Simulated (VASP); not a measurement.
# TlSn (P4mm) in VASP: single point with r2SCAN

Aim: the single point of TlSn with r2SCAN.

All numbers are computed with VASP 6.6.1; they aren't measurements. Logs are shortened: lines on timing, memory, paths and dates and some standing lists are left out, and cuts for length are marked.

**1. The cell of the first run**

The structure is tetragonal, space group P4mm (No. 99). Conventional cell: a = 3.615 Å, b = 3.615 Å, c = 4.375 Å, α = 90.00°, β = 90.00°, γ = 90.00°. Tl (site symmetry 4mm) has 8 Sn at 3.32 to 3.41 Å and 6 Tl at 3.61 to 4.38 Å within 4.4 Å. Sn (site symmetry 4mm) has 8 Tl at 3.32 to 3.41 Å and 6 Sn at 3.61 to 4.38 Å within 4.4 Å.

**2. Single point, r2SCAN**

The input, POSCAR:

```
TlSn
1.0
    3.6147298654      0.0000000000      0.0000000000
    0.0000000000      3.6147298654      0.0000000000
    0.0000000000      0.0000000000      4.3750000000
Tl Sn
1 1
Direct
    0.0000000000      0.0000000000      0.0000000000
    0.5000000000      0.5000000000      0.4828571429
```

The input, INCAR.step1:

```
PREC     = Accurate       # precision mode
ENCUT    = 520            # plane-wave cutoff, eV
ISMEAR   = 0              # smearing method
SIGMA    = 0.15           # smearing width, eV
LREAL    = F              # projectors in reciprocal space
LASPH    = T              # aspherical terms in the spheres
NELM     = 80             # most SCF steps
NBANDS   = 20             # bands
GGA      = PE             # functional
ALGO     = Normal         # electronic algorithm
EDIFF    = 1E-4           # SCF threshold, eV
LWAVE    = T              # write WAVECAR
LCHARG   = F              # write CHGCAR
```

The input, INCAR.step2:

```
PREC     = Accurate       # precision mode
ENCUT    = 520            # plane-wave cutoff, eV
EDIFF    = 1E-7           # SCF threshold, eV
ISMEAR   = 0              # smearing method
SIGMA    = 0.15           # smearing width, eV
LREAL    = F              # projectors in reciprocal space
LASPH    = T              # aspherical terms in the spheres
NELM     = 80             # most SCF steps
ALGO     = Normal         # electronic algorithm
ISIF     = 2              # what is computed and relaxed
LWAVE    = F              # write WAVECAR
LCHARG   = F              # write CHGCAR
METAGGA  = R2SCAN         # meta-GGA
LMIXTAU  = T            
NBANDS   = 20             # bands
ISTART   = 1
```

The input, KPOINTS:

```
Automatic mesh
0
Gamma
  14 14 12
```

Potentials or basis: VASP PAW PBE potentials, release 64 (Tl_d, Sn_d).

Command:

```bash
$ cat potpaw_PBE.64/Tl_d/POTCAR potpaw_PBE.64/Sn_d/POTCAR > POTCAR
$ cp INCAR.step1 INCAR
$ mpirun -np 1 vasp_std > vasp.out
$ cp INCAR.step2 INCAR
$ mpirun -np 1 vasp_std > vasp.out
```

OUTCAR:

```text
PREC = Accurate
   ENCUT = 520
   EDIFF = 1E-7
   ISMEAR = 0
   LREAL = F
   LASPH = T
   NELM = 80
   ISIF = 2
   METAGGA = R2SCAN
   ISTART = 1

 ion  position               nearest neighbor table
   1  0.000  0.000  0.000-   2 3.32   2 3.32   2 3.32   2 3.32   2 3.41   2 3.41   2 3.41   2 3.41

   2  0.500  0.500  0.483-   1 3.32   1 3.32   1 3.32   1 3.32   1 3.41   1 3.41   1 3.41   1 3.41

  LATTYP: Found a simple tetragonal cell.
 ALAT       =     3.6147298654
 C/A-ratio  =     1.2103255742

  Lattice vectors:

 A1 = (   3.6147298654,   0.0000000000,   0.0000000000)
 A2 = (   0.0000000000,   3.6147298654,   0.0000000000)
 A3 = (   0.0000000000,   0.0000000000,   4.3750000000)

Analysis of symmetry for initial positions (statically):
=====================================================================
 Subroutine PRICEL returns:
 Original cell was already a primitive cell.

 Routine SETGRP: Setting up the symmetry group for a
 simple tetragonal supercell.

 Subroutine GETGRP returns: Found  8 space group operations
 (whereof  8 operations were pure point group operations)
 out of a pool of 16 trial point group operations.

The static configuration has the point symmetry C_4v.

Analysis of symmetry for dynamics (positions and initial velocities):
=====================================================================
 Subroutine PRICEL returns:
 Original cell was already a primitive cell.

 Routine SETGRP: Setting up the symmetry group for a
 simple tetragonal supercell.

 Subroutine GETGRP returns: Found  8 space group operations
 (whereof  8 operations were pure point group operations)
 out of a pool of 16 trial point group operations.

The dynamic configuration has the point symmetry C_4v.

 Subroutine INISYM returns: Found  8 space group operations
 (whereof  8 operations are pure point group operations),
 and found     1 'primitive' translations

----------------------------------------------------------------------------------------

                                     Primitive cell

  volume of cell :      57.1649

  direct lattice vectors                    reciprocal lattice vectors
     3.614729865  0.000000000  0.000000000     0.276645846  0.000000000  0.000000000
     0.000000000  3.614729865  0.000000000     0.000000000  0.276645846  0.000000000
     0.000000000  0.000000000  4.375000000     0.000000000  0.000000000  0.228571429

  length of vectors
     3.614729865  3.614729865  4.375000000     0.276645846  0.276645846  0.228571429

  position of ions in fractional coordinates (direct lattice)
     0.000000000  0.000000000  0.000000000
     0.500000000  0.500000000  0.482857143

  ion indices of the primitive-cell ions
   primitive index   ion index
                 1           1
                 2           2

----------------------------------------------------------------------------------------

 KPOINTS: Automatic mesh

Automatic generation of k-mesh.
 Grid dimensions read from file:
 generate k-points for:   14   14   12

 Generating k-lattice:

  Cartesian coordinates                     Fractional coordinates (reciprocal lattice)
     0.019760418  0.000000000  0.000000000     0.071428571  0.000000000  0.000000000
     0.000000000  0.019760418  0.000000000     0.000000000  0.071428571  0.000000000
     0.000000000  0.000000000  0.019047619     0.000000000  0.000000000  0.083333333

  Length of vectors
     0.019760418  0.019760418  0.019047619

  Shift w.r.t. Gamma in fractional coordinates (k-lattice)
     0.000000000  0.000000000  0.000000000

 Subroutine IBZKPT returns following result:
 ===========================================

 Found    252 irreducible k-points:

 Following reciprocal coordinates:
            Coordinates               Weight
  0.000000  0.000000  0.000000      1.000000
  0.071429  0.000000  0.000000      4.000000
  0.142857  0.000000  0.000000      4.000000
  0.214286  0.000000  0.000000      4.000000
  0.285714  0.000000  0.000000      4.000000
  0.357143  0.000000  0.000000      4.000000
[... 16 lines left out ...]
  0.285714  0.214286  0.000000      8.000000
  0.357143  0.214286  0.000000      8.000000
 [... further k-points ...]
   k-points           NKPTS =    252   k-points in BZ     NKDIM =    252   number of bands    NBANDS=     20
   number of dos      NEDOS =    301   number of ions     NIONS =      2
   total plane-waves  NPLWV =  28224
   dimension x,y,z NGX =    28 NGY =   28 NGZ =   36
   dimension x,y,z NGXF=    56 NGYF=   56 NGZF=   72
   ions per type =               1   1
   NGX,Y,Z   is equivalent  to a cutoff of  12.88, 12.88, 13.68 a.u.
   NGXF,Y,Z  is equivalent  to a cutoff of  25.76, 25.76, 27.36 a.u.
 SYSTEM =  unknown system
   PREC   = accura    normal or accurate (medium, high low for compatibility)
   ISTART =      1    job   : 0-new  1-cont  2-samecut
   ICHARG =      0    charge: 1-file 2-atom 10-const
   ISPIN  =      1    spin polarized calculation?
   LNONCOLLINEAR =      F non collinear calculations
   LSORBIT =      F    spin-orbit coupling
   LASPH  =      T    aspherical Exc in radial PAW
   ENCUT  =  520.0 eV  38.22 Ry    6.18 a.u.   6.72  6.72  8.13*2*pi/ulx,y,z
   NELM   =     80;   NELMIN=  2; NELMDL=  0     # of ELM steps
   EDIFF  = 0.1E-06   stopping-criterion for ELM
   LREAL  =      F    real-space projection
   EDIFFG = 0.1E-05   stopping-criterion for IOM
   NSW    =      0    number of steps for IOM
   IBRION =     -1    ionic relax: 0-MD 1-quasi-New 2-CG
   NFREE  =      0    steps in history (QN), initial steepest desc. (CG)
   ISIF   =      2    stress and relaxation
   ISYM   =      2    0-nonsym 1-usesym 2-fastsym
   POTIM  = 0.5000    time-step for ionic-motion
   TEBEG  =    0.0;   TEEND  =   0.0 temperature during run
   PSTRESS=    0.0 pullay stress
   NELECT =      27.0000    total number of electrons
   NUPDOWN=      -1.0000    fix difference up-down
   EMIN   =  10.00;   EMAX   =-10.00  energy-range for DOS
   EFERMI =   0.00;   METHOD = LEGACY
   ISMEAR =     0;   SIGMA  =   0.15  broadening in eV -4-tet -1-fermi 0-gaus
   EFERMI_NEDOS =   21; number of points for ismear=-14 and -15
   IALGO  =     38    algorithm
   IMIX   =      4    mixing-type and parameters
     AMIX     =   0.40;   BMIX     =  1.00
     AMIX_MAG =   1.60;   BMIX_MAG =  1.00
  volume/ion in A,a.u.               =      28.58       192.88
  Fermi-wavevector in a.u.,A,eV,Ry     =   1.274929  2.409267 22.115525  1.625445
  Thomas-Fermi vector in A             =   2.407670
   LORBIT       =      0    0 simple, 1 ext, 2 COOP (PROOUT), +10 PAW based schemes
   METAGGA = R2SCAN    functional components
   LHFCALC =     F    Hartree Fock is set to
   AEXX    =    0.0000 exact exchange contribution
   IVDW    =     0    specifies the selected vdW correction
   LEPSILON=     F    determine dielectric tensor
   LRPA    =     F    only Hartree local field effects (RPA)
 non-spin polarized calculation
 Gauss-broadening in eV      SIGMA  =   0.15
  energy-cutoff  :      520.00
  volume of cell :       57.16
 maximum number of plane-waves:      1568
 NGX is ok and might be reduce to    28
   NGX = 13   NGY = 13   NGZ = 17

 number of electron      26.9999988 magnetization

 Free energy of the ion-electron system (eV)
  ---------------------------------------------------
  ext. energy  EPLUGINS =         0.00000000
  ---------------------------------------------------
  free energy    TOTEN  =       -77.59817344 eV

  energy without entropy =      -77.58862168  energy(sigma->0) =      -77.59339756

 E-fermi :   6.9726     XC(G=0): -10.9189

 val. band max:        6.9696320997   @ k =   0.0714   0.0000   0.1667
 cond. band min:       6.9873482470   @ k =   0.2143   0.0714   0.0000
 fundamental gap:      0.0177161474
 Fermi energy:         6.9725514405

 k-point     1 :       0.0000    0.0000    0.0000
  band No.  band energies     occupation
      1     -15.2750      2.00000
      2     -15.2370      2.00000
      3     -15.2059      2.00000
      4     -15.2059      2.00000
      5     -15.1936      2.00000
      6      -5.1818      2.00000
[... 12 lines left out ...]
     19      16.5992      0.00000
     20      16.5992      0.00000

 k-point     2 :       0.0714    0.0000    0.0000
  band No.  band energies     occupation
      1     -15.2720      2.00000
      2     -15.2358      2.00000
      3     -15.2071      2.00000
      4     -15.2057      2.00000
      5     -15.1947      2.00000
      6      -5.1709      2.00000
[... 12 lines left out ...]
     19      16.0492      0.00000
     20      16.5682      0.00000

 k-point     3 :       0.1429    0.0000    0.0000
  band No.  band energies     occupation
      1     -15.2648      2.00000
      2     -15.2313      2.00000
      3     -15.2109      2.00000
      4     -15.2051      2.00000
      5     -15.1980      2.00000
      6      -5.1447      2.00000
[... 12 lines left out ...]
     19      15.2487      0.00000
     20      16.4106      0.00000

 k-point     4 :       0.2143    0.0000    0.0000
  band No.  band energies     occupation
      1     -15.2571      2.00000
      2     -15.2218      2.00000
      3     -15.2162      2.00000
      4     -15.2044      2.00000
      5     -15.2026      2.00000
      6      -5.1178      2.00000
[... 12 lines left out ...]
     19      15.9789      0.00000
     20      16.9424      0.00000

 k-point     5 :       0.2857    0.0000    0.0000
  band No.  band energies     occupation
      1     -15.2520      2.00000
      2     -15.2221      2.00000
      3     -15.2079      2.00000
      4     -15.2078      2.00000
      5     -15.2036      2.00000
      6      -5.0990      2.00000
[... 12 lines left out ...]
     19      15.2431      0.00000
     20      17.9880      0.00000

 k-point     6 :       0.3571    0.0000    0.0000
  band No.  band energies     occupation
      1     -15.2491      2.00000
      2     -15.2274      2.00000
      3     -15.2125      2.00000
      4     -15.2028      2.00000
      5     -15.1937      2.00000
      6      -5.0873      2.00000
[... 12 lines left out ...]
     19      14.3597      0.00000
     20      17.1390      0.00000

 k-point     7 :       0.4286    0.0000    0.0000
  band No.  band energies     occupation
      1     -15.2476      2.00000
      2     -15.2310      2.00000
      3     -15.2156      2.00000
      4     -15.2023      2.00000
      5     -15.1833      2.00000
      6      -5.0807      2.00000
[... 12 lines left out ...]
     19      14.2947      0.00000
     20      16.4755      0.00000
[... 277 lines left out ...]
 k-point    20 :       0.4286    0.1429    0.0000
  band No.  band energies     occupation
      1     -15.2334      2.00000
      2     -15.2308      2.00000
      3     -15.2216      2.00000
      4     -15.2078      2.00000
      5     -15.1816      2.00000
      6      -5.0194      2.00000
[... 12 lines left out ...]
     19      16.3167      0.00000
     20      18.0866      0.00000

 k-point    21 :       0.5000    0.1429    0.0000
  band No.  band energies     occupation
      1     -15.2331      2.00000
      2     -15.2322      2.00000
      3     -15.2229      2.00000
      4     -15.2077      2.00000
      5     -15.1777      2.00000
      6      -5.0279      2.00000
[... 12 lines left out ...]
     19      16.4566      0.00000
     20      18.1883      0.00000

 k-point    22 :       0.2143    0.2143    0.0000
  band No.  band energies     occupation
      1     -15.2270      2.00000
      2     -15.2190      2.00000
      3     -15.2157      2.00000
      4     -15.2146      2.00000
      5     -15.2129      2.00000
      6      -4.9938      2.00000
[... 12 lines left out ...]
     19      16.2715      0.00000
     20      16.6428      0.00000

 k-point    23 :       0.2857    0.2143    0.0000
  band No.  band energies     occupation
      1     -15.2214      2.00000
      2     -15.2211      2.00000
      3     -15.2189      2.00000
      4     -15.2145      2.00000
      5     -15.2059      2.00000
      6      -4.9772      2.00000
[... 12 lines left out ...]
     19      16.1936      0.00000
     20      16.5579      0.00000

 k-point    24 :       0.3571    0.2143    0.0000
  band No.  band energies     occupation
      1     -15.2268      2.00000
      2     -15.2244      2.00000
      3     -15.2198      2.00000
      4     -15.2140      2.00000
      5     -15.1899      2.00000
      6      -5.0119      2.00000
[... 12 lines left out ...]
     19      16.4003      0.00000
     20      16.8344      0.00000

 [... further k-points ...]

------------------------ aborting loop because EDIFF is reached ----------------------------------------

  FORCE on cell =-STRESS in cart. coord.  units (eV):
  Direction    XX          YY          ZZ          XY          YZ          ZX
  --------------------------------------------------------------------------------------
  -------------------------------------------------------------------------------------
  Total       -0.0438850     -0.0438850      0.2903825      0.0000000      0.0000000      0.0000000
  in kB       -1.2299762     -1.2299762      8.1386299      0.0000000      0.0000000      0.0000000
  external PRESSURE =       1.8928925 kB  Pullay stress =       0.0000000 kB

 VOLUME and BASIS-vectors are now :
 -----------------------------------------------------------------------------
  energy-cutoff  :      520.00
  volume of cell :       57.16
      direct lattice vectors                 reciprocal lattice vectors
     3.614729865  0.000000000  0.000000000     0.276645846  0.000000000  0.000000000
     0.000000000  3.614729865  0.000000000     0.000000000  0.276645846  0.000000000
     0.000000000  0.000000000  4.375000000     0.000000000  0.000000000  0.228571429

 POSITION                                       TOTAL-FORCE (eV/Angst)
 -----------------------------------------------------------------------------------
      0.00000      0.00000      0.00000         0.000000      0.000000     -0.167441
      1.80736      1.80736      2.11250         0.000000     -0.000000      0.167441
 -----------------------------------------------------------------------------------
    total drift:                                0.000000      0.000000     -0.000955

  FREE ENERGIE OF THE ION-ELECTRON SYSTEM (eV)
  ---------------------------------------------------
  free  energy   TOTEN  =       -77.5981734428 eV

  energy  without entropy=      -77.5886216821  energy(sigma->0) =      -77.59339756
```

It took 22 min on 1 thread of Intel Xeon 8481C, shared host; peak memory 0.4 GiB.

Results:

- Free energy: -77.5982 eV
- Pressure: 0.2 GPa
- Largest force: 0.167 eV/Å
- Band gap on the k mesh: zero (an odd number of electrons rules out a gap without spin polarisation)

Forces on the atoms (eV/Å):
```
Tl   0.000  0.000 -0.167
Sn   0.000  0.000  0.167
```

Levels at points of the mesh, in eV from the Fermi level:
```csv
k point,band 10,band 11,band 12,band 13,band 14,band 15,band 16,band 17,band 18,band 19
"(0.00, 0.00, 0.00)",-11.77,-10.90,-2.93,-1.72,1.68,1.68,5.62,6.35,9.19,9.63
"(0.50, 0.00, 0.00)",-11.81,-7.92,-7.34,1.27,1.47,2.20,2.60,4.43,6.12,7.49
"(0.50, 0.50, 0.00)",-11.62,-5.40,-4.79,-3.30,-3.30,2.42,4.70,4.70,4.70,7.80
"(0.00, 0.00, 0.50)",-11.77,-9.01,-8.29,3.58,3.58,3.76,4.89,5.20,5.20,6.82
"(0.50, 0.00, 0.50)",-11.71,-6.45,-5.91,-3.95,-3.64,4.62,7.18,7.50,7.79,9.78
"(0.50, 0.50, 0.50)",-11.61,-5.17,-4.16,-1.16,-1.16,-0.03,-0.03,0.17,0.70,14.80
```

Caveat: the cell differs from its parent crystal (all Sn atoms moved +0.075 Å, as atom 2 towards its neighbour atom 2 (Sn) at 4.375 Å); the PAW data sets were made with another functional, which shifts forces and pressure a little; spin-orbit coupling is left out, which moves the levels of the heavy elements.
